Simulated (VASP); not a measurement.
# CsK2TiF6 (Fm-3m) in VASP: single point with PBEsol

Aim: the single point of CsK2TiF6 with PBEsol.

Everything below comes from runs of VASP 6.6.1. Logs are shortened: lines on timing, memory, paths and dates and some standing lists are left out, and cuts for length are marked.

## 1. The cell of the first run

It takes space group Fm-3m (No. 225, cubic). Conventional cell: a = 9.527 Å, b = 9.527 Å, c = 9.527 Å, α = 90.00°, β = 90.00°, γ = 90.00°. Within 4.5 Å of K (site symmetry -43m) lie 12 F at 3.39 Å and 4 Cs at 4.13 Å and 4 Ti at 4.13 Å. Cs (site symmetry m-3m) has 6 F at 2.78 Å within 3.7 Å. Within 2.6 Å of Ti (site symmetry m-3m) lie 6 F at 1.99 Å. Within 2.6 Å of F (site symmetry 4mm) lie 1 Ti at 1.99 Å.

## 2. Single point, PBEsol

The input, INCAR:

```
SYSTEM = CsK2TiF6
ALGO     = Normal         ! electronic algorithm
EDIFF    = 1E-7           ! SCF threshold, eV
ENCUT    = 520            ! plane-wave cutoff, eV
GGA      = PS             ! functional
ISIF     = 2              ! what is computed and relaxed
ISMEAR   = 1              ! smearing method
LASPH    = .TRUE.         ! aspherical terms in the spheres
LCHARG   = .FALSE.        ! write CHGCAR
LREAL    = .FALSE.        ! projectors in reciprocal space
LWAVE    = .FALSE.        ! write WAVECAR
NBANDS   = 52             ! bands
NELM     = 100            ! most SCF steps
PREC     = Accurate       ! precision mode
SIGMA    = 0.1            ! smearing width, eV
```

The input, KPOINTS:

```
k-points
0
G
  4 4 4
  0 0 0
```

The input, POSCAR:

```
CsK2TiF6
1.0
    0.0000000000      4.7634700000      4.7634700000
    4.7634700000      0.0000000000      4.7634700000
    4.7634700000      4.7634700000      0.0000000000
K Cs Ti F
2 1 1 6
Direct
    0.7500000000      0.7500000000      0.7500000000
    0.2500000000      0.2500000000      0.2500000000
    0.5000000000      0.5000000000      0.5000000000
    0.0000000000      0.0000000000      0.0000000000
    0.7914200000      0.2085800000      0.2085800000
    0.2085800000      0.2085800000      0.7914200000
    0.2085800000      0.7914200000      0.7914200000
    0.2085800000      0.7914200000      0.2085800000
    0.7914200000      0.2085800000      0.7914200000
    0.7914200000      0.7914200000      0.2085800000
```

Potentials or basis: VASP PAW PBE potentials, release 64 (K_sv, Cs_sv, Ti_sv, F).

Started as:

```sh
> cat potpaw_PBE.64/K_sv/POTCAR potpaw_PBE.64/Cs_sv/POTCAR potpaw_PBE.64/Ti_sv/POTCAR potpaw_PBE.64/F/POTCAR > POTCAR
> mpirun -np 1 vasp_std > vasp.out
```

OUTCAR:

```text
SYSTEM = CsK2TiF6
   EDIFF = 1E-7
   ENCUT = 520
   GGA = PS
   ISIF = 2
   ISMEAR = 1
   LASPH = .TRUE.
   LREAL = .FALSE.
   NELM = 100
   PREC = Accurate

 ion  position               nearest neighbor table
   1  0.750  0.750  0.750-
   2  0.250  0.250  0.250-
   3  0.500  0.500  0.500-
   4  0.000  0.000  0.000-   5 1.99   6 1.99   7 1.99   8 1.99   9 1.99  10 1.99
   5  0.791  0.209  0.209-   4 1.99
   6  0.209  0.209  0.791-   4 1.99
   7  0.209  0.791  0.791-   4 1.99
   8  0.209  0.791  0.209-   4 1.99
   9  0.791  0.209  0.791-   4 1.99
  10  0.791  0.791  0.209-   4 1.99

  LATTYP: Found a face centered cubic cell.
 ALAT       =     9.5269400000

  Lattice vectors:

 A1 = (   0.0000000000,   4.7634700000,   4.7634700000)
 A2 = (   4.7634700000,   0.0000000000,   4.7634700000)
 A3 = (   4.7634700000,   4.7634700000,   0.0000000000)

Analysis of symmetry for initial positions (statically):
=====================================================================
 Subroutine PRICEL returns:
 Original cell was already a primitive cell.

 Routine SETGRP: Setting up the symmetry group for a
 face centered cubic supercell.

 Subroutine GETGRP returns: Found 48 space group operations
 (whereof 48 operations were pure point group operations)
 out of a pool of 48 trial point group operations.

The static configuration has the point symmetry O_h .

Analysis of symmetry for dynamics (positions and initial velocities):
=====================================================================
 Subroutine PRICEL returns:
 Original cell was already a primitive cell.

 Routine SETGRP: Setting up the symmetry group for a
 face centered cubic supercell.

 Subroutine GETGRP returns: Found 48 space group operations
 (whereof 48 operations were pure point group operations)
 out of a pool of 48 trial point group operations.

The dynamic configuration has the point symmetry O_h .

 Subroutine INISYM returns: Found 48 space group operations
 (whereof 48 operations are pure point group operations),
 and found     1 'primitive' translations

----------------------------------------------------------------------------------------

                                     Primitive cell

  volume of cell :     216.1724

  direct lattice vectors                    reciprocal lattice vectors
     0.000000000  4.763470000  4.763470000    -0.104965498  0.104965498  0.104965498
     4.763470000  0.000000000  4.763470000     0.104965498 -0.104965498  0.104965498
     4.763470000  4.763470000  0.000000000     0.104965498  0.104965498 -0.104965498

  length of vectors
     6.736563878  6.736563878  6.736563878     0.181805575  0.181805575  0.181805575

  position of ions in fractional coordinates (direct lattice)
     0.750000000  0.750000000  0.750000000
     0.250000000  0.250000000  0.250000000
     0.500000000  0.500000000  0.500000000
     0.000000000  0.000000000  0.000000000
     0.791420000  0.208580000  0.208580000
     0.208580000  0.208580000  0.791420000
     0.208580000  0.791420000  0.791420000
     0.208580000  0.791420000  0.208580000
     0.791420000  0.208580000  0.791420000
     0.791420000  0.791420000  0.208580000

  ion indices of the primitive-cell ions
   primitive index   ion index
                 1           1
                 2           2
                 3           3
                 4           4
                 5           5
                 6           6
                 7           7
                 8           8
                 9           9
                10          10

----------------------------------------------------------------------------------------

 KPOINTS: k-points

Automatic generation of k-mesh.
 Grid dimensions read from file:
 generate k-points for:    4    4    4

 Generating k-lattice:

  Cartesian coordinates                     Fractional coordinates (reciprocal lattice)
    -0.026241374  0.026241374  0.026241374     0.250000000  0.000000000  0.000000000
     0.026241374 -0.026241374  0.026241374     0.000000000  0.250000000  0.000000000
     0.026241374  0.026241374 -0.026241374     0.000000000  0.000000000  0.250000000

  Length of vectors
     0.045451394  0.045451394  0.045451394

  Shift w.r.t. Gamma in fractional coordinates (k-lattice)
     0.000000000  0.000000000  0.000000000

 Subroutine IBZKPT returns following result:
 ===========================================

 Found      8 irreducible k-points:

 Following reciprocal coordinates:
            Coordinates               Weight
  0.000000  0.000000  0.000000      1.000000
  0.250000  0.000000  0.000000      8.000000
  0.500000  0.000000  0.000000      4.000000
  0.250000  0.250000  0.000000      6.000000
  0.500000  0.250000  0.000000     24.000000
 -0.250000  0.250000  0.000000     12.000000
  0.500000  0.500000  0.000000      3.000000
 -0.250000  0.500000  0.250000      6.000000
   k-points           NKPTS =      8   k-points in BZ     NKDIM =      8   number of bands    NBANDS=     52
   number of dos      NEDOS =    301   number of ions     NIONS =     10
   total plane-waves  NPLWV = 125000
   dimension x,y,z NGX =    50 NGY =   50 NGZ =   50
   dimension x,y,z NGXF=   100 NGYF=  100 NGZF=  100
   ions per type =               2   1   1   6
   NGX,Y,Z   is equivalent  to a cutoff of  12.34, 12.34, 12.34 a.u.
   NGXF,Y,Z  is equivalent  to a cutoff of  24.68, 24.68, 24.68 a.u.
 SYSTEM =  CsK2TiF6
   PREC   = accura    normal or accurate (medium, high low for compatibility)
   ISTART =      0    job   : 0-new  1-cont  2-samecut
   ICHARG =      2    charge: 1-file 2-atom 10-const
   ISPIN  =      1    spin polarized calculation?
   LNONCOLLINEAR =      F non collinear calculations
   LSORBIT =      F    spin-orbit coupling
   LASPH  =      T    aspherical Exc in radial PAW
   ENCUT  =  520.0 eV  38.22 Ry    6.18 a.u.  12.53 12.53 12.53*2*pi/ulx,y,z
   NELM   =    100;   NELMIN=  2; NELMDL= -5     # of ELM steps
   EDIFF  = 0.1E-06   stopping-criterion for ELM
   LREAL  =      F    real-space projection
   EDIFFG = 0.1E-05   stopping-criterion for IOM
   NSW    =      0    number of steps for IOM
   IBRION =     -1    ionic relax: 0-MD 1-quasi-New 2-CG
   NFREE  =      0    steps in history (QN), initial steepest desc. (CG)
   ISIF   =      2    stress and relaxation
   ISYM   =      2    0-nonsym 1-usesym 2-fastsym
   POTIM  = 0.5000    time-step for ionic-motion
   TEBEG  =    0.0;   TEEND  =   0.0 temperature during run
   PSTRESS=    0.0 pullay stress
   NELECT =      81.0000    total number of electrons
   NUPDOWN=      -1.0000    fix difference up-down
   EMIN   =  10.00;   EMAX   =-10.00  energy-range for DOS
   EFERMI =   0.00;   METHOD = LEGACY
   ISMEAR =     1;   SIGMA  =   0.10  broadening in eV -4-tet -1-fermi 0-gaus
   EFERMI_NEDOS =   21; number of points for ismear=-14 and -15
   IALGO  =     38    algorithm
   IMIX   =      4    mixing-type and parameters
     AMIX     =   0.40;   BMIX     =  1.00
     AMIX_MAG =   1.60;   BMIX_MAG =  1.00
  volume/ion in A,a.u.               =      21.62       145.88
  Fermi-wavevector in a.u.,A,eV,Ry     =   1.180238  2.230327 18.952408  1.392963
  Thomas-Fermi vector in A             =   2.316534
   LORBIT       =      0    0 simple, 1 ext, 2 COOP (PROOUT), +10 PAW based schemes
   GGA     = PS    functional components
   LHFCALC =     F    Hartree Fock is set to
   AEXX    =    0.0000 exact exchange contribution
   IVDW    =     0    specifies the selected vdW correction
   LEPSILON=     F    determine dielectric tensor
   LRPA    =     F    only Hartree local field effects (RPA)
 non-spin polarized calculation
 Methfessel and Paxton  Order N= 1 SIGMA  =   0.10
  energy-cutoff  :      520.00
  volume of cell :      216.17
 maximum number of plane-waves:      5855
   NGX = 25   NGY = 25   NGZ = 25

 number of electron      81.0000012 magnetization

 Free energy of the ion-electron system (eV)
  ---------------------------------------------------
  ext. energy  EPLUGINS =         0.00000000
  ---------------------------------------------------
  free energy    TOTEN  =       -52.24362496 eV

  energy without entropy =      -52.21909021  energy(sigma->0) =      -52.23544671

 E-fermi :   3.3050     XC(G=0):  -8.0243

 val. band max:        3.2867055284   @ k =   0.0000   0.0000   0.0000
 cond. band min:       3.3198135465   @ k =   0.2500   0.0000   0.0000
 fundamental gap:      0.0331080181
 Fermi energy:         3.3050473978

 k-point     1 :       0.0000    0.0000    0.0000
  band No.  band energies     occupation
      1     -55.7218      2.00000
      2     -32.1758      2.00000
      3     -32.1758      2.00000
      4     -32.1758      2.00000
      5     -29.9463      2.00000
      6     -29.9429      2.00000
[... 44 lines left out ...]
     51       6.1890      0.00000
     52       6.7738      0.00000

 k-point     2 :       0.2500    0.0000    0.0000
  band No.  band energies     occupation
      1     -55.7218      2.00000
      2     -32.1758      2.00000
      3     -32.1758      2.00000
      4     -32.1758      2.00000
      5     -29.9457      2.00000
      6     -29.9434      2.00000
[... 44 lines left out ...]
     51       6.3152      0.00000
     52       6.4232      0.00000

 k-point     3 :       0.5000    0.0000    0.0000
  band No.  band energies     occupation
      1     -55.7218      2.00000
      2     -32.1758      2.00000
      3     -32.1758      2.00000
      4     -32.1758      2.00000
      5     -29.9445      2.00000
      6     -29.9445      2.00000
[... 44 lines left out ...]
     51       6.7104      0.00000
     52       6.7104      0.00000
[... 166 lines left out ...]
 k-point     7 :       0.5000    0.5000    0.0000
  band No.  band energies     occupation
      1     -55.7218      2.00000
      2     -32.1758      2.00000
      3     -32.1758      2.00000
      4     -32.1758      2.00000
      5     -29.9450      2.00000
      6     -29.9439      2.00000
[... 44 lines left out ...]
     51       6.4823      0.00000
     52       6.5606      0.00000

 k-point     8 :      -0.2500    0.5000    0.2500
  band No.  band energies     occupation
      1     -55.7218      2.00000
      2     -32.1758      2.00000
      3     -32.1758      2.00000
      4     -32.1758      2.00000
      5     -29.9444      2.00000
      6     -29.9444      2.00000
[... 44 lines left out ...]
     51       6.3785      0.00000
     52       6.4146      0.00000

------------------------ aborting loop because EDIFF is reached ----------------------------------------

  FORCE on cell =-STRESS in cart. coord.  units (eV):
  Direction    XX          YY          ZZ          XY          YZ          ZX
  --------------------------------------------------------------------------------------
  -------------------------------------------------------------------------------------
  Total       -2.8806609     -2.8806609     -2.8806609      0.0000000      0.0000000      0.0000000
  in kB      -21.3502236    -21.3502236    -21.3502236      0.0000000      0.0000000      0.0000000
  external PRESSURE =     -21.3502236 kB  Pullay stress =       0.0000000 kB

 VOLUME and BASIS-vectors are now :
 -----------------------------------------------------------------------------
  energy-cutoff  :      520.00
  volume of cell :      216.17
      direct lattice vectors                 reciprocal lattice vectors
     0.000000000  4.763470000  4.763470000    -0.104965498  0.104965498  0.104965498
     4.763470000  0.000000000  4.763470000     0.104965498 -0.104965498  0.104965498
     4.763470000  4.763470000  0.000000000     0.104965498  0.104965498 -0.104965498

 POSITION                                       TOTAL-FORCE (eV/Angst)
 -----------------------------------------------------------------------------------
      7.14520      7.14520      7.14520         0.000000     -0.000000      0.000000
      2.38173      2.38173      2.38173        -0.000000     -0.000000     -0.000000
      4.76347      4.76347      4.76347         0.000000     -0.000000      0.000000
      0.00000      0.00000      0.00000         0.000000     -0.000000      0.000000
      1.98713      4.76347      4.76347        -0.329624     -0.000000      0.000000
      4.76347      4.76347      1.98713         0.000000     -0.000000     -0.329624
      7.53981      4.76347      4.76347         0.329624     -0.000000      0.000000
      4.76347      1.98713      4.76347         0.000000     -0.329624      0.000000
      4.76347      7.53981      4.76347         0.000000      0.329624      0.000000
      4.76347      4.76347      7.53981         0.000000     -0.000000      0.329624
 -----------------------------------------------------------------------------------
    total drift:                               -0.000000     -0.000000      0.000000

  FREE ENERGIE OF THE ION-ELECTRON SYSTEM (eV)
  ---------------------------------------------------
  free  energy   TOTEN  =       -52.2436249557 eV

  energy  without entropy=      -52.2190902058  energy(sigma->0) =      -52.23544671
```

Wall time 2.7 min (1 thread of Intel Xeon 6975P-C, shared host); peak memory 0.4 GiB.

What came out:

| Property | Result |
| --- | --- |
| Free energy | -52.2436 eV |
| Pressure | -2.1 GPa |
| Largest force | 0.330 eV/Å |

Forces on the atoms (eV/Å):
```
K    0.000  0.000  0.000
K    0.000  0.000  0.000
Cs   0.000  0.000  0.000
Ti   0.000  0.000  0.000
F   -0.330  0.000  0.000
F    0.000  0.000 -0.330
F    0.330  0.000  0.000
F    0.000 -0.330  0.000
F    0.000  0.330  0.000
F    0.000  0.000  0.330
```

Levels at points of the mesh, in eV from the Fermi level:
| k point | band 37 | band 38 | band 39 | band 40 | band 41 | band 42 | band 43 | band 44 |
| --- | --- | --- | --- | --- | --- | --- | --- | --- |
| (0.00, 0.00, 0.00) | -6.28 | -6.08 | -6.08 | -6.08 | -0.45 | -0.02 | -0.02 | -0.02 |
| (0.50, 0.00, 0.00) | -6.48 | -6.13 | -6.11 | -6.11 | 0.06 | 0.07 | 0.07 | 1.11 |
| (0.50, 0.50, 0.00) | -6.18 | -6.18 | -6.12 | -6.09 | -0.03 | 0.10 | 0.10 | 1.43 |

Caveat: the PAW data sets were made with another functional, which shifts forces and pressure a little; spin-orbit coupling is left out, which moves the levels of the heavy elements; an odd number of electrons without spin polarisation forces a metal; a magnetic or distorted state may lie lower; semilocal functionals often make such compounds metallic where correlation or magnetic order opens a gap, which also shifts bond lengths.
